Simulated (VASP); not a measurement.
# Cu3Pt (Pm-3m) in VASP: relaxation of cell and atoms with r2SCAN

Aim: the relaxation of cell and atoms of Cu3Pt with r2SCAN.

All numbers are computed with VASP 6.6.1; they aren't measurements. Logs are shortened: lines on timing, memory, paths and dates and some standing lists are left out, and cuts for length are marked.

## (1) The cell of the first run

It takes space group Pm-3m (No. 221, cubic). The conventional cell has a = 3.719 Å, b = 3.719 Å, c = 3.719 Å, α = 90.00°, β = 90.00°, γ = 90.00°. Cu (site symmetry 4/mmm) has 8 Cu at 2.63 Å and 4 Pt at 2.63 Å within 3.5 Å. Pt (site symmetry m-3m) has 12 Cu at 2.63 Å within 3.5 Å.

## (2) Relaxation of cell and atoms, r2SCAN, target pressure -3 GPa, at which the enthalpy is minimised

Contents of POSCAR:

```
Cu3Pt
1.0
    3.7185812078      0.0000000000      0.0000000000
    0.0000000000      3.7185812078      0.0000000000
    0.0000000000      0.0000000000      3.7185812078
Cu Pt
3 1
Direct
    0.0000000000      0.5000000000      0.5000000000
    0.5000000000      0.0000000000      0.5000000000
    0.5000000000      0.5000000000      0.0000000000
    0.0000000000      0.0000000000      0.0000000000
```

Contents of INCAR.step1:

```
SYSTEM = Cu3Pt
ALGO = Normal
EDIFF = 1E-4
ENCUT = 600
GGA = PE
ISMEAR = 0
LASPH = .True.
LCHARG = .False.
LREAL = .False.
LWAVE = .True.
NELM = 60
PREC = Accurate
SIGMA = 0.1
```

Contents of INCAR.step2:

```
SYSTEM = Cu3Pt
ALGO = Normal
EDIFF = 1E-7
EDIFFG = -0.008
ENCUT = 600
IBRION = 2
ISIF = 3
ISMEAR = 0
ISTART = 1
LASPH = .True.
LCHARG = .False.
LMIXTAU = .True.
LREAL = .False.
LWAVE = .False.
METAGGA = R2SCAN
NELM = 60
NSW = 70
PREC = Accurate
PSTRESS = -30.0
SIGMA = 0.1
```

Contents of KPOINTS:

```
k-points
0
Gamma
  12 12 12
  0 0 0
```

Potentials or basis: VASP PAW PBE potentials, release 64 (Cu, Pt).

The run is started by

```sh
cat potpaw_PBE.64/Cu/POTCAR potpaw_PBE.64/Pt/POTCAR > POTCAR
cp INCAR.step1 INCAR
mpirun -np 1 vasp_std > vasp.out
cp INCAR.step2 INCAR
mpirun -np 1 vasp_std > vasp.out
```

OUTCAR:

```text
SYSTEM = Cu3Pt
   EDIFF = 1E-7
   EDIFFG = -0.008
   ENCUT = 600
   IBRION = 2
   ISIF = 3
   ISMEAR = 0
   ISTART = 1
   LASPH = .True.
   LREAL = .False.
   METAGGA = R2SCAN
   NELM = 60
   NSW = 70
   PREC = Accurate
   PSTRESS = -30.0

 ion  position               nearest neighbor table
   1  0.000  0.500  0.500-   2 2.63   3 2.63   4 2.63   3 2.63   4 2.63   2 2.63   4 2.63   4 2.63
                             2 2.63   3 2.63   3 2.63   2 2.63
   2  0.500  0.000  0.500-   1 2.63   3 2.63   4 2.63   3 2.63   4 2.63   1 2.63   3 2.63   3 2.63
                             1 2.63   4 2.63   4 2.63   1 2.63
   3  0.500  0.500  0.000-   1 2.63   2 2.63   4 2.63   1 2.63   2 2.63   2 2.63   4 2.63   2 2.63
                             1 2.63   4 2.63   1 2.63   4 2.63
   4  0.000  0.000  0.000-   1 2.63   2 2.63   3 2.63   1 2.63   2 2.63   1 2.63   3 2.63   1 2.63
                             2 2.63   3 2.63   2 2.63   3 2.63

  LATTYP: Found a simple cubic cell.
 ALAT       =     3.7185812078

  Lattice vectors:

 A1 = (   3.7185812078,   0.0000000000,   0.0000000000)
 A2 = (   0.0000000000,   3.7185812078,   0.0000000000)
 A3 = (   0.0000000000,   0.0000000000,   3.7185812078)

Analysis of symmetry for initial positions (statically):
=====================================================================
 Subroutine PRICEL returns:
 Original cell was already a primitive cell.

 Routine SETGRP: Setting up the symmetry group for a
 simple cubic supercell.

 Subroutine GETGRP returns: Found 48 space group operations
 (whereof 48 operations were pure point group operations)
 out of a pool of 48 trial point group operations.

The static configuration has the point symmetry O_h .

Analysis of symmetry for dynamics (positions and initial velocities):
=====================================================================
 Subroutine PRICEL returns:
 Original cell was already a primitive cell.

 Routine SETGRP: Setting up the symmetry group for a
 simple cubic supercell.

 Subroutine GETGRP returns: Found 48 space group operations
 (whereof 48 operations were pure point group operations)
 out of a pool of 48 trial point group operations.

The dynamic configuration has the point symmetry O_h .

 Subroutine INISYM returns: Found 48 space group operations
 (whereof 48 operations are pure point group operations),
 and found     1 'primitive' translations

----------------------------------------------------------------------------------------

                                     Primitive cell

  volume of cell :      51.4200

  direct lattice vectors                    reciprocal lattice vectors
     3.718581208  0.000000000  0.000000000     0.268919769  0.000000000  0.000000000
     0.000000000  3.718581208  0.000000000     0.000000000  0.268919769  0.000000000
     0.000000000  0.000000000  3.718581208     0.000000000  0.000000000  0.268919769

  length of vectors
     3.718581208  3.718581208  3.718581208     0.268919769  0.268919769  0.268919769

  position of ions in fractional coordinates (direct lattice)
     0.000000000  0.500000000  0.500000000
     0.500000000  0.000000000  0.500000000
     0.500000000  0.500000000  0.000000000
     0.000000000  0.000000000  0.000000000

  ion indices of the primitive-cell ions
   primitive index   ion index
                 1           1
                 2           2
                 3           3
                 4           4

----------------------------------------------------------------------------------------

 KPOINTS: k-points

Automatic generation of k-mesh.
 Grid dimensions read from file:
 generate k-points for:   12   12   12

 Generating k-lattice:

  Cartesian coordinates                     Fractional coordinates (reciprocal lattice)
     0.022409981  0.000000000  0.000000000     0.083333333  0.000000000  0.000000000
     0.000000000  0.022409981  0.000000000     0.000000000  0.083333333  0.000000000
     0.000000000  0.000000000  0.022409981     0.000000000  0.000000000  0.083333333

  Length of vectors
     0.022409981  0.022409981  0.022409981

  Shift w.r.t. Gamma in fractional coordinates (k-lattice)
     0.000000000  0.000000000  0.000000000

 Subroutine IBZKPT returns following result:
 ===========================================

 Found     84 irreducible k-points:

 Following reciprocal coordinates:
            Coordinates               Weight
  0.000000  0.000000  0.000000      1.000000
  0.083333  0.000000  0.000000      6.000000
  0.166667  0.000000  0.000000      6.000000
  0.250000  0.000000  0.000000      6.000000
  0.333333  0.000000  0.000000      6.000000
  0.416667  0.000000  0.000000      6.000000
[... 16 lines left out ...]
  0.333333  0.333333  0.000000     12.000000
  0.416667  0.333333  0.000000     24.000000
 [... further k-points ...]
   k-points           NKPTS =     84   k-points in BZ     NKDIM =     84   number of bands    NBANDS=     25
   number of dos      NEDOS =    301   number of ions     NIONS =      4
   total plane-waves  NPLWV =  27000
   dimension x,y,z NGX =    30 NGY =   30 NGZ =   30
   dimension x,y,z NGXF=    60 NGYF=   60 NGZF=   60
   ions per type =               3   1
   NGX,Y,Z   is equivalent  to a cutoff of  13.41, 13.41, 13.41 a.u.
   NGXF,Y,Z  is equivalent  to a cutoff of  26.82, 26.82, 26.82 a.u.
 SYSTEM =  Cu3Pt
   PREC   = accura    normal or accurate (medium, high low for compatibility)
   ISTART =      1    job   : 0-new  1-cont  2-samecut
   ICHARG =      0    charge: 1-file 2-atom 10-const
   ISPIN  =      1    spin polarized calculation?
   LNONCOLLINEAR =      F non collinear calculations
   LSORBIT =      F    spin-orbit coupling
   LASPH  =      T    aspherical Exc in radial PAW
   ENCUT  =  600.0 eV  44.10 Ry    6.64 a.u.   7.43  7.43  7.43*2*pi/ulx,y,z
   NELM   =     60;   NELMIN=  2; NELMDL=  0     # of ELM steps
   EDIFF  = 0.1E-06   stopping-criterion for ELM
   LREAL  =      F    real-space projection
   EDIFFG = -.8E-02   stopping-criterion for IOM
   NSW    =     70    number of steps for IOM
   IBRION =      2    ionic relax: 0-MD 1-quasi-New 2-CG
   NFREE  =      1    steps in history (QN), initial steepest desc. (CG)
   ISIF   =      3    stress and relaxation
   ISYM   =      2    0-nonsym 1-usesym 2-fastsym
   POTIM  = 0.5000    time-step for ionic-motion
   TEBEG  =    0.0;   TEEND  =   0.0 temperature during run
   PSTRESS=  -30.0 pullay stress
   NELECT =      43.0000    total number of electrons
   NUPDOWN=      -1.0000    fix difference up-down
   EMIN   =  10.00;   EMAX   =-10.00  energy-range for DOS
   EFERMI =   0.00;   METHOD = LEGACY
   ISMEAR =     0;   SIGMA  =   0.10  broadening in eV -4-tet -1-fermi 0-gaus
   EFERMI_NEDOS =   21; number of points for ismear=-14 and -15
   IALGO  =     38    algorithm
   IMIX   =      4    mixing-type and parameters
     AMIX     =   0.40;   BMIX     =  1.00
     AMIX_MAG =   1.60;   BMIX_MAG =  1.00
  volume/ion in A,a.u.               =      12.85        86.75
  Fermi-wavevector in a.u.,A,eV,Ry     =   1.542365  2.914646 32.366743  2.378889
  Thomas-Fermi vector in A             =   2.648179
   LORBIT       =      0    0 simple, 1 ext, 2 COOP (PROOUT), +10 PAW based schemes
   METAGGA = R2SCAN    functional components
   LHFCALC =     F    Hartree Fock is set to
   AEXX    =    0.0000 exact exchange contribution
   IVDW    =     0    specifies the selected vdW correction
   LEPSILON=     F    determine dielectric tensor
   LRPA    =     F    only Hartree local field effects (RPA)
 conjugate gradient relaxation of ions
 non-spin polarized calculation
 Gauss-broadening in eV      SIGMA  =   0.10
  energy-cutoff  :      600.00
  volume of cell :       51.42
 maximum number of plane-waves:      1747
 NGX is ok and might be reduce to    30
   NGX = 15   NGY = 15   NGZ = 15

--------------------------------------- Ionic step        1  -------------------------------------------

 number of electron      43.0000068 magnetization

 Free energy of the ion-electron system (eV)
  ---------------------------------------------------
  ext. energy  EPLUGINS =         0.00000000
  ---------------------------------------------------
  free energy    TOTEN  =       -84.61632019 eV

  energy without entropy =      -84.60935857  energy(sigma->0) =      -84.61283938

------------------------ aborting loop because EDIFF is reached ----------------------------------------

  FORCE on cell =-STRESS in cart. coord.  units (eV):
  Direction    XX          YY          ZZ          XY          YZ          ZX
  --------------------------------------------------------------------------------------
  -------------------------------------------------------------------------------------
  Total       -1.3953284     -1.3953284     -1.3953284      0.0000000      0.0000000      0.0000000
  in kB      -43.4765619    -43.4765619    -43.4765619      0.0000000      0.0000000      0.0000000
  external PRESSURE =     -13.4765619 kB  Pullay stress =     -30.0000000 kB

 VOLUME and BASIS-vectors are now :
 -----------------------------------------------------------------------------
  energy-cutoff  :      600.00
  volume of cell :       51.42
      direct lattice vectors                 reciprocal lattice vectors
     3.718581208  0.000000000  0.000000000     0.268919769  0.000000000  0.000000000
     0.000000000  3.718581208  0.000000000     0.000000000  0.268919769  0.000000000
     0.000000000  0.000000000  3.718581208     0.000000000  0.000000000  0.268919769
[... 50 lines left out ...]
  FREE ENERGIE OF THE ION-ELECTRON SYSTEM (eV)
  ---------------------------------------------------
  free  energy   TOTEN  =       -84.6311585309 eV

  energy  without entropy=      -84.6243028786  energy(sigma->0) =      -84.62773070

  enthalpy is  TOTEN    =       -85.5789838884 eV   P V=       -0.9478253574

--------------------------------------- Ionic step        3  -------------------------------------------

 number of electron      43.0000060 magnetization

 Free energy of the ion-electron system (eV)
  ---------------------------------------------------
  ext. energy  EPLUGINS =         0.00000000
  ---------------------------------------------------
  free energy    TOTEN  =       -84.62522672 eV

  energy without entropy =      -84.61831700  energy(sigma->0) =      -84.62177186

 E-fermi :   7.9578     XC(G=0): -13.8879

 val. band max:        7.9553966999   @ k =   0.4167   0.3333   0.0833
 cond. band min:       8.0560218744   @ k =   0.4167   0.4167   0.0000
 fundamental gap:      0.1006251745
 Fermi energy:         7.9577836170

 k-point     1 :       0.0000    0.0000    0.0000
  band No.  band energies     occupation
      1      -1.4588      2.00000
      2       2.4079      2.00000
      3       2.4079      2.00000
      4       3.2816      2.00000
      5       3.2816      2.00000
      6       3.2816      2.00000
[... 17 lines left out ...]
     24      10.0381      0.00000
     25      15.4231      0.00000
[... 621 lines left out ...]
      3       3.6856      2.00000
      4       3.9037      2.00000
      5       3.9864      2.00000
      6       4.1569      2.00000
[... 17 lines left out ...]
     24      11.4654      0.00000
     25      16.1944      0.00000

 [... further k-points ...]

------------------------ aborting loop because EDIFF is reached ----------------------------------------

  FORCE on cell =-STRESS in cart. coord.  units (eV):
  Direction    XX          YY          ZZ          XY          YZ          ZX
  --------------------------------------------------------------------------------------
  -------------------------------------------------------------------------------------
  Total       -0.9734728     -0.9734728     -0.9734728      0.0000000     -0.0000000      0.0000000
  in kB      -30.5630045    -30.5630045    -30.5630045      0.0000000     -0.0000000      0.0000000
  external PRESSURE =      -0.5630045 kB  Pullay stress =     -30.0000000 kB

 VOLUME and BASIS-vectors are now :
 -----------------------------------------------------------------------------
  energy-cutoff  :      600.00
  volume of cell :       51.03
      direct lattice vectors                 reciprocal lattice vectors
     3.709193135  0.000000000  0.000000000     0.269600413 -0.000000000  0.000000000
     0.000000000  3.709193135  0.000000000    -0.000000000  0.269600413 -0.000000000
    -0.000000000  0.000000000  3.709193135    -0.000000000 -0.000000000  0.269600413

 POSITION                                       TOTAL-FORCE (eV/Angst)
 -----------------------------------------------------------------------------------
      0.00000      1.85460      1.85460         0.000000      0.000000      0.000000
      1.85460      0.00000      1.85460        -0.000000      0.000000      0.000000
      1.85460      1.85460      0.00000        -0.000000     -0.000000      0.000000
      0.00000      0.00000      0.00000        -0.000000     -0.000000      0.000000
 -----------------------------------------------------------------------------------
    total drift:                                0.000000      0.000000     -0.000000

  FREE ENERGIE OF THE ION-ELECTRON SYSTEM (eV)
  ---------------------------------------------------
  free  energy   TOTEN  =       -84.6252267165 eV

  energy  without entropy=      -84.6183169968  energy(sigma->0) =      -84.62177186

  enthalpy is  TOTEN    =       -85.5807670299 eV   P V=       -0.9555403134

 reached required accuracy - stopping structural energy minimisation
```

Run time: 29 min. Hardware: 1 thread of Oxide Virtual Turin-like, shared host; peak memory 0.24 GiB.

What came out:

* Free energy: -84.6252 eV
* Relaxed volume: 12.76 Å³/atom
* Relaxed cell: a = 3.709 Å, b = 3.709 Å, c = 3.709 Å, α = 90.00°, β = 90.00°, γ = 90.00°
* Space group after relaxing (to 0.1 Å): Pm-3m (No. 221)
* Energy change on relaxing (the run minimises the enthalpy): -2.2 meV/atom
* Ionic steps: 3
* Pressure after relaxing: -3.1 GPa
* Band gap on the k mesh: zero (an odd number of electrons rules out a gap without spin polarisation)

Step by step:
| step | energy change (eV) | largest force (eV/Å) | pressure (GPa) | volume (Å³) |
| --- | --- | --- | --- | --- |
| 1 | 0.0000 | 0.0000 | -4.35 | 51.42 |
| 2 | -0.0148 | 0.0000 | -1.62 | 50.62 |
| 3 | -0.0089 | 0.0000 | -3.06 | 51.03 |

Final structure:
```
Cu Pt
1.0
     3.70919    0.00000    0.00000
     0.00000    3.70919    0.00000
     0.00000    0.00000    3.70919
Cu Pt
3 1
Cartesian
  0.0000 1.8546 1.8546
  1.8546 0.0000 1.8546
  1.8546 1.8546 0.0000
  0.0000 0.0000 0.0000
```

Caveat: the cell is relaxed towards a set pressure, so the run minimises the enthalpy, not the energy; the PAW data sets were made with another functional, which shifts forces and pressure a little; spin-orbit coupling is left out, which moves the levels of the heavy elements.
